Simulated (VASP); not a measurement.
# CdAu (P-6m2) in VASP: further runs, part 2 of 2

VASP 6.6.1.

## Step 6: Single point, PBEsol

This run uses another cell than the first one, of 17.38 Å³/atom.

The input, INCAR:

```
PREC = Accurate
ENCUT = 520
EDIFF = 1E-6
ISMEAR = 0
SIGMA = 0.15
LREAL = F
LASPH = T
NELM = 80
ALGO = Fast
ISIF = 2
LWAVE = F
LCHARG = F
GGA = PS
NBANDS = 18
```

The input, KPOINTS:

```
Automatic mesh
0
Gamma
  18 18 10
```

The input, POSCAR:

```
CdAu
1.0
    3.0793000000      0.0000000000      0.0000000000
   -1.5396500000      2.6667520259      0.0000000000
    0.0000000000      0.0000000000      4.2334000000
Cd Au
1 1
Direct
    0.0000000000      0.0000000000      0.0000000000
    0.3333333333      0.6666666667      0.5000000000
```

Potentials or basis: VASP PAW PBE potentials, release 64 (Cd, Au).

Started as:

```sh
cat potpaw_PBE.64/Cd/POTCAR potpaw_PBE.64/Au/POTCAR > POTCAR
mpirun -np 1 vasp_std > vasp.out
```

OUTCAR:

```text
PREC = Accurate
   ENCUT = 520
   EDIFF = 1E-6
   ISMEAR = 0
   LREAL = F
   LASPH = T
   NELM = 80
   ISIF = 2
   GGA = PS

 ion  position               nearest neighbor table
   1  0.000  0.000  0.000-   2 2.76   2 2.76   2 2.76   2 2.76   2 2.76   2 2.76
   2  0.333  0.667  0.500-   1 2.76   1 2.76   1 2.76   1 2.76   1 2.76   1 2.76

  LATTYP: Found a hexagonal cell.
 ALAT       =     3.0793000000
 C/A-ratio  =     1.3747929724

  Lattice vectors:

 A1 = (   3.0793000000,   0.0000000000,   0.0000000000)
 A2 = (  -1.5396500000,   2.6667520259,   0.0000000000)
 A3 = (   0.0000000000,   0.0000000000,   4.2334000000)

Analysis of symmetry for initial positions (statically):
=====================================================================
 Subroutine PRICEL returns:
 Original cell was already a primitive cell.

 Routine SETGRP: Setting up the symmetry group for a
 hexagonal supercell.

 Subroutine GETGRP returns: Found 12 space group operations
 (whereof 12 operations were pure point group operations)
 out of a pool of 24 trial point group operations.

The static configuration has the point symmetry D_3h.

Analysis of symmetry for dynamics (positions and initial velocities):
=====================================================================
 Subroutine PRICEL returns:
 Original cell was already a primitive cell.

 Routine SETGRP: Setting up the symmetry group for a
 hexagonal supercell.

 Subroutine GETGRP returns: Found 12 space group operations
 (whereof 12 operations were pure point group operations)
 out of a pool of 24 trial point group operations.

The dynamic configuration has the point symmetry D_3h.

 Subroutine INISYM returns: Found 12 space group operations
 (whereof 12 operations are pure point group operations),
 and found     1 'primitive' translations

----------------------------------------------------------------------------------------

                                     Primitive cell

  volume of cell :      34.7635

  direct lattice vectors                    reciprocal lattice vectors
     3.079300000  0.000000000  0.000000000     0.324749131  0.187493998  0.000000000
    -1.539650000  2.666752026  0.000000000     0.000000000  0.374987997  0.000000000
     0.000000000  0.000000000  4.233400000     0.000000000  0.000000000  0.236216752

  length of vectors
     3.079300000  3.079300000  4.233400000     0.374987997  0.374987997  0.236216752

  position of ions in fractional coordinates (direct lattice)
     0.000000000  0.000000000  0.000000000
     0.333333333  0.666666667  0.500000000

  ion indices of the primitive-cell ions
   primitive index   ion index
                 1           1
                 2           2

----------------------------------------------------------------------------------------

 KPOINTS: Automatic mesh

Automatic generation of k-mesh.
 Grid dimensions read from file:
 generate k-points for:   18   18   10

 Generating k-lattice:

  Cartesian coordinates                     Fractional coordinates (reciprocal lattice)
     0.018041618  0.010416333  0.000000000     0.055555556 -0.000000000  0.000000000
     0.000000000  0.020832666  0.000000000     0.000000000  0.055555556  0.000000000
     0.000000000  0.000000000  0.023621675     0.000000000  0.000000000  0.100000000

  Length of vectors
     0.020832666  0.020832666  0.023621675

  Shift w.r.t. Gamma in fractional coordinates (k-lattice)
     0.000000000  0.000000000  0.000000000

 Subroutine IBZKPT returns following result:
 ===========================================

 Found    222 irreducible k-points:

 Following reciprocal coordinates:
            Coordinates               Weight
  0.000000  0.000000  0.000000      1.000000
  0.055556  0.000000  0.000000      6.000000
  0.111111  0.000000  0.000000      6.000000
  0.166667  0.000000  0.000000      6.000000
  0.222222  0.000000  0.000000      6.000000
  0.277778  0.000000  0.000000      6.000000
[... 16 lines left out ...]
  0.333333  0.111111  0.000000     12.000000
  0.388889  0.111111  0.000000     12.000000
 [... further k-points ...]
   k-points           NKPTS =    222   k-points in BZ     NKDIM =    222   number of bands    NBANDS=     18
   number of dos      NEDOS =    301   number of ions     NIONS =      2
   total plane-waves  NPLWV =  18432
   dimension x,y,z NGX =    24 NGY =   24 NGZ =   32
   dimension x,y,z NGXF=    48 NGYF=   48 NGZF=   64
   ions per type =               1   1
   NGX,Y,Z   is equivalent  to a cutoff of  12.96, 12.96, 12.57 a.u.
   NGXF,Y,Z  is equivalent  to a cutoff of  25.91, 25.91, 25.13 a.u.
 SYSTEM =  unknown system
   PREC   = accura    normal or accurate (medium, high low for compatibility)
   ISTART =      0    job   : 0-new  1-cont  2-samecut
   ICHARG =      2    charge: 1-file 2-atom 10-const
   ISPIN  =      1    spin polarized calculation?
   LNONCOLLINEAR =      F non collinear calculations
   LSORBIT =      F    spin-orbit coupling
   LASPH  =      T    aspherical Exc in radial PAW
   ENCUT  =  520.0 eV  38.22 Ry    6.18 a.u.   5.73  5.73  7.87*2*pi/ulx,y,z
   NELM   =     80;   NELMIN=  2; NELMDL= -5     # of ELM steps
   EDIFF  = 0.1E-05   stopping-criterion for ELM
   LREAL  =      F    real-space projection
   EDIFFG = 0.1E-04   stopping-criterion for IOM
   NSW    =      0    number of steps for IOM
   IBRION =     -1    ionic relax: 0-MD 1-quasi-New 2-CG
   NFREE  =      0    steps in history (QN), initial steepest desc. (CG)
   ISIF   =      2    stress and relaxation
   ISYM   =      2    0-nonsym 1-usesym 2-fastsym
   POTIM  = 0.5000    time-step for ionic-motion
   TEBEG  =    0.0;   TEEND  =   0.0 temperature during run
   PSTRESS=    0.0 pullay stress
   NELECT =      23.0000    total number of electrons
   NUPDOWN=      -1.0000    fix difference up-down
   EMIN   =  10.00;   EMAX   =-10.00  energy-range for DOS
   EFERMI =   0.00;   METHOD = LEGACY
   ISMEAR =     0;   SIGMA  =   0.15  broadening in eV -4-tet -1-fermi 0-gaus
   EFERMI_NEDOS =   21; number of points for ismear=-14 and -15
   IALGO  =     68    algorithm
   IMIX   =      4    mixing-type and parameters
     AMIX     =   0.40;   BMIX     =  1.00
     AMIX_MAG =   1.60;   BMIX_MAG =  1.00
  volume/ion in A,a.u.               =      17.38       117.30
  Fermi-wavevector in a.u.,A,eV,Ry     =   1.426514  2.695721 27.687081  2.034943
  Thomas-Fermi vector in A             =   2.546783
   LORBIT       =      0    0 simple, 1 ext, 2 COOP (PROOUT), +10 PAW based schemes
   GGA     = PS    functional components
   LHFCALC =     F    Hartree Fock is set to
   AEXX    =    0.0000 exact exchange contribution
   IVDW    =     0    specifies the selected vdW correction
   LEPSILON=     F    determine dielectric tensor
   LRPA    =     F    only Hartree local field effects (RPA)
 non-spin polarized calculation
 RMM-DIIS sequential band-by-band and
 Gauss-broadening in eV      SIGMA  =   0.15
  energy-cutoff  :      520.00
  volume of cell :       34.76
 maximum number of plane-waves:       952
 NGX is ok and might be reduce to    24
   NGX = 11   NGY = 11   NGZ = 15

 number of electron      23.0000011 magnetization

 Free energy of the ion-electron system (eV)
  ---------------------------------------------------
  ext. energy  EPLUGINS =         0.00000000
  ---------------------------------------------------
  free energy    TOTEN  =        -5.23951421 eV

  energy without entropy =       -5.23271925  energy(sigma->0) =       -5.23611673

 E-fermi :   6.6806     XC(G=0): -12.5731

 val. band max:        6.6703032191   @ k =   0.4444   0.0000   0.0000
 cond. band min:       6.6864751571   @ k =   0.4444   0.0000   0.1000
 fundamental gap:      0.0161719381
 Fermi energy:         6.6806490006

 k-point     1 :       0.0000    0.0000    0.0000
  band No.  band energies     occupation
      1      -3.4939      2.00000
      2      -3.0408      2.00000
      3      -2.4065      2.00000
      4      -2.4065      2.00000
      5      -2.0377      2.00000
      6      -2.0377      2.00000
[... 10 lines left out ...]
     17      22.7025      0.00000
     18      23.1420      0.00000
[... 463 lines left out ...]
 k-point    24 :       0.3889    0.1111    0.0000
  band No.  band energies     occupation
      1      -3.0695      2.00000
      2      -2.7887      2.00000
      3      -2.4140      2.00000
      4      -2.3623      2.00000
      5      -1.7224      2.00000
      6       0.6066      2.00000
[... 10 lines left out ...]
     17      17.5158      0.00000
     18      20.4636      0.00000

 [... further k-points ...]

------------------------ aborting loop because EDIFF is reached ----------------------------------------

  FORCE on cell =-STRESS in cart. coord.  units (eV):
  Direction    XX          YY          ZZ          XY          YZ          ZX
  --------------------------------------------------------------------------------------
  -------------------------------------------------------------------------------------
  Total        1.6778130      1.6778130      3.5608306     -0.0000000      0.0000000     -0.0000000
  in kB       77.3268265     77.3268265    164.1110971     -0.0000000      0.0000000     -0.0000000
  external PRESSURE =     106.2549167 kB  Pullay stress =       0.0000000 kB

 VOLUME and BASIS-vectors are now :
 -----------------------------------------------------------------------------
  energy-cutoff  :      520.00
  volume of cell :       34.76
      direct lattice vectors                 reciprocal lattice vectors
     3.079300000  0.000000000  0.000000000     0.324749131  0.187493998  0.000000000
    -1.539650000  2.666752026  0.000000000     0.000000000  0.374987997  0.000000000
     0.000000000  0.000000000  4.233400000     0.000000000  0.000000000  0.236216752

 POSITION                                       TOTAL-FORCE (eV/Angst)
 -----------------------------------------------------------------------------------
      0.00000      0.00000      0.00000         0.000000     -0.000000      0.000000
     -0.00000      1.77783      2.11670        -0.000000      0.000000      0.000000
 -----------------------------------------------------------------------------------
    total drift:                               -0.000000      0.000000     -0.000000

  FREE ENERGIE OF THE ION-ELECTRON SYSTEM (eV)
  ---------------------------------------------------
  free  energy   TOTEN  =        -5.2395142117 eV

  energy  without entropy=       -5.2327192467  energy(sigma->0) =       -5.23611673
```

OSZICAR:

```text
N       E                     dE             d eps       ncg     rms          rms(c)
DAV:   1     0.152759058787E+03    0.15276E+03   -0.12513E+04  8328   0.126E+03
DAV:   2    -0.250413195357E+01   -0.15526E+03   -0.14919E+03  8266   0.313E+02
DAV:   3    -0.569860028903E+01   -0.31945E+01   -0.31846E+01  9434   0.508E+01
DAV:   4    -0.570859296103E+01   -0.99927E-02   -0.99917E-02  8986   0.259E+00
DAV:   5    -0.570866388714E+01   -0.70926E-04   -0.70927E-04  8868   0.238E-01    0.106E+01
RMM:   6    -0.528667968333E+01    0.42198E+00   -0.82596E-01  8017   0.722E+00    0.662E+00
RMM:   7    -0.524505199401E+01    0.41628E-01   -0.66890E-02  8268   0.213E+00    0.317E+00
RMM:   8    -0.523973349630E+01    0.53185E-02   -0.80296E-03  8656   0.996E-01    0.190E-01
RMM:   9    -0.523952219484E+01    0.21130E-03   -0.90348E-04  8871   0.272E-01    0.995E-02
RMM:  10    -0.523951283891E+01    0.93559E-05   -0.13829E-04  9078   0.920E-02    0.383E-02
RMM:  11    -0.523951397454E+01   -0.11356E-05   -0.20269E-05  9121   0.372E-02    0.127E-02
RMM:  12    -0.523951421167E+01   -0.23712E-06   -0.43130E-06  7562   0.164E-02
   1 F= -.52395142E+01 E0= -.52361167E+01  d E =-.679496E-02
```

It took 79 s on 1 thread of Intel Xeon 8259CL, shared host; peak memory 0.27 GiB.

What came out:

```yaml
Free_energy: -5.2395 eV
Pressure: 10.6 GPa
Band_gap_on_the_k_mesh: zero (an odd number of electrons rules out a gap without spin polarisation)
```

Caveat: the stress differs along the axes, from 8 to 16 GPa; the PAW data sets were made with another functional, which shifts forces and pressure a little; spin-orbit coupling is left out, which moves the levels of the heavy elements.

## Step 7: Overview

```tsv
cell	further INCAR settings	gap on the mesh (eV)	pressure (GPa)
a = 3.029, b = 3.029, c = 4.233 Å, angles 90.0, 90.0, 120.0°, 2 atoms	ALGO = Fast; EDIFF = 1e-07; NBANDS = 18	none	15.9
a = 2.928, b = 2.928, c = 4.602 Å, angles 90.0, 90.0, 120.0°, 2 atoms	ALGO = Fast; EDIFF = 1e-07; NBANDS = 18	none	9.4
a = 2.978, b = 2.978, c = 4.479 Å, angles 90.0, 90.0, 120.0°, 2 atoms	ALGO = Fast; EDIFF = 1e-06; NBANDS = 18	none	9.2
a = 3.029, b = 3.029, c = 4.356 Å, angles 90.0, 90.0, 120.0°, 2 atoms	ALGO = Fast; EDIFF = 1e-06; NBANDS = 18	none	9.6
a = 3.079, b = 3.079, c = 4.233 Å, angles 90.0, 90.0, 120.0°, 2 atoms	ALGO = Fast; EDIFF = 1e-06; NBANDS = 18	none	10.6
```

Alike in all rows: task single point; level PBEsol; potentials or basis VASP PAW PBE potentials, release 64 (Cd, Au); no spin polarisation; k mesh 18 × 18 × 10; cutoff (eV) 520; smearing gaussian 0.15 eV.

Caveats: the PAW data sets were made with another functional, which shifts forces and pressure a little; spin-orbit coupling is left out, which moves the levels of the heavy elements; the cell stands under pressure (at least some runs); the stress differs along the axes, from 13 to 23 GPa (at least some runs); the stress differs along the axes, from 8 to 13 GPa (at least some runs); the stress differs along the axes, from 8 to 16 GPa (at least some runs).

Absolute energies hang on the potentials; compare differences alone.

The gap in the log of VASP goes by the Fermi energy; the results here count the filled bands.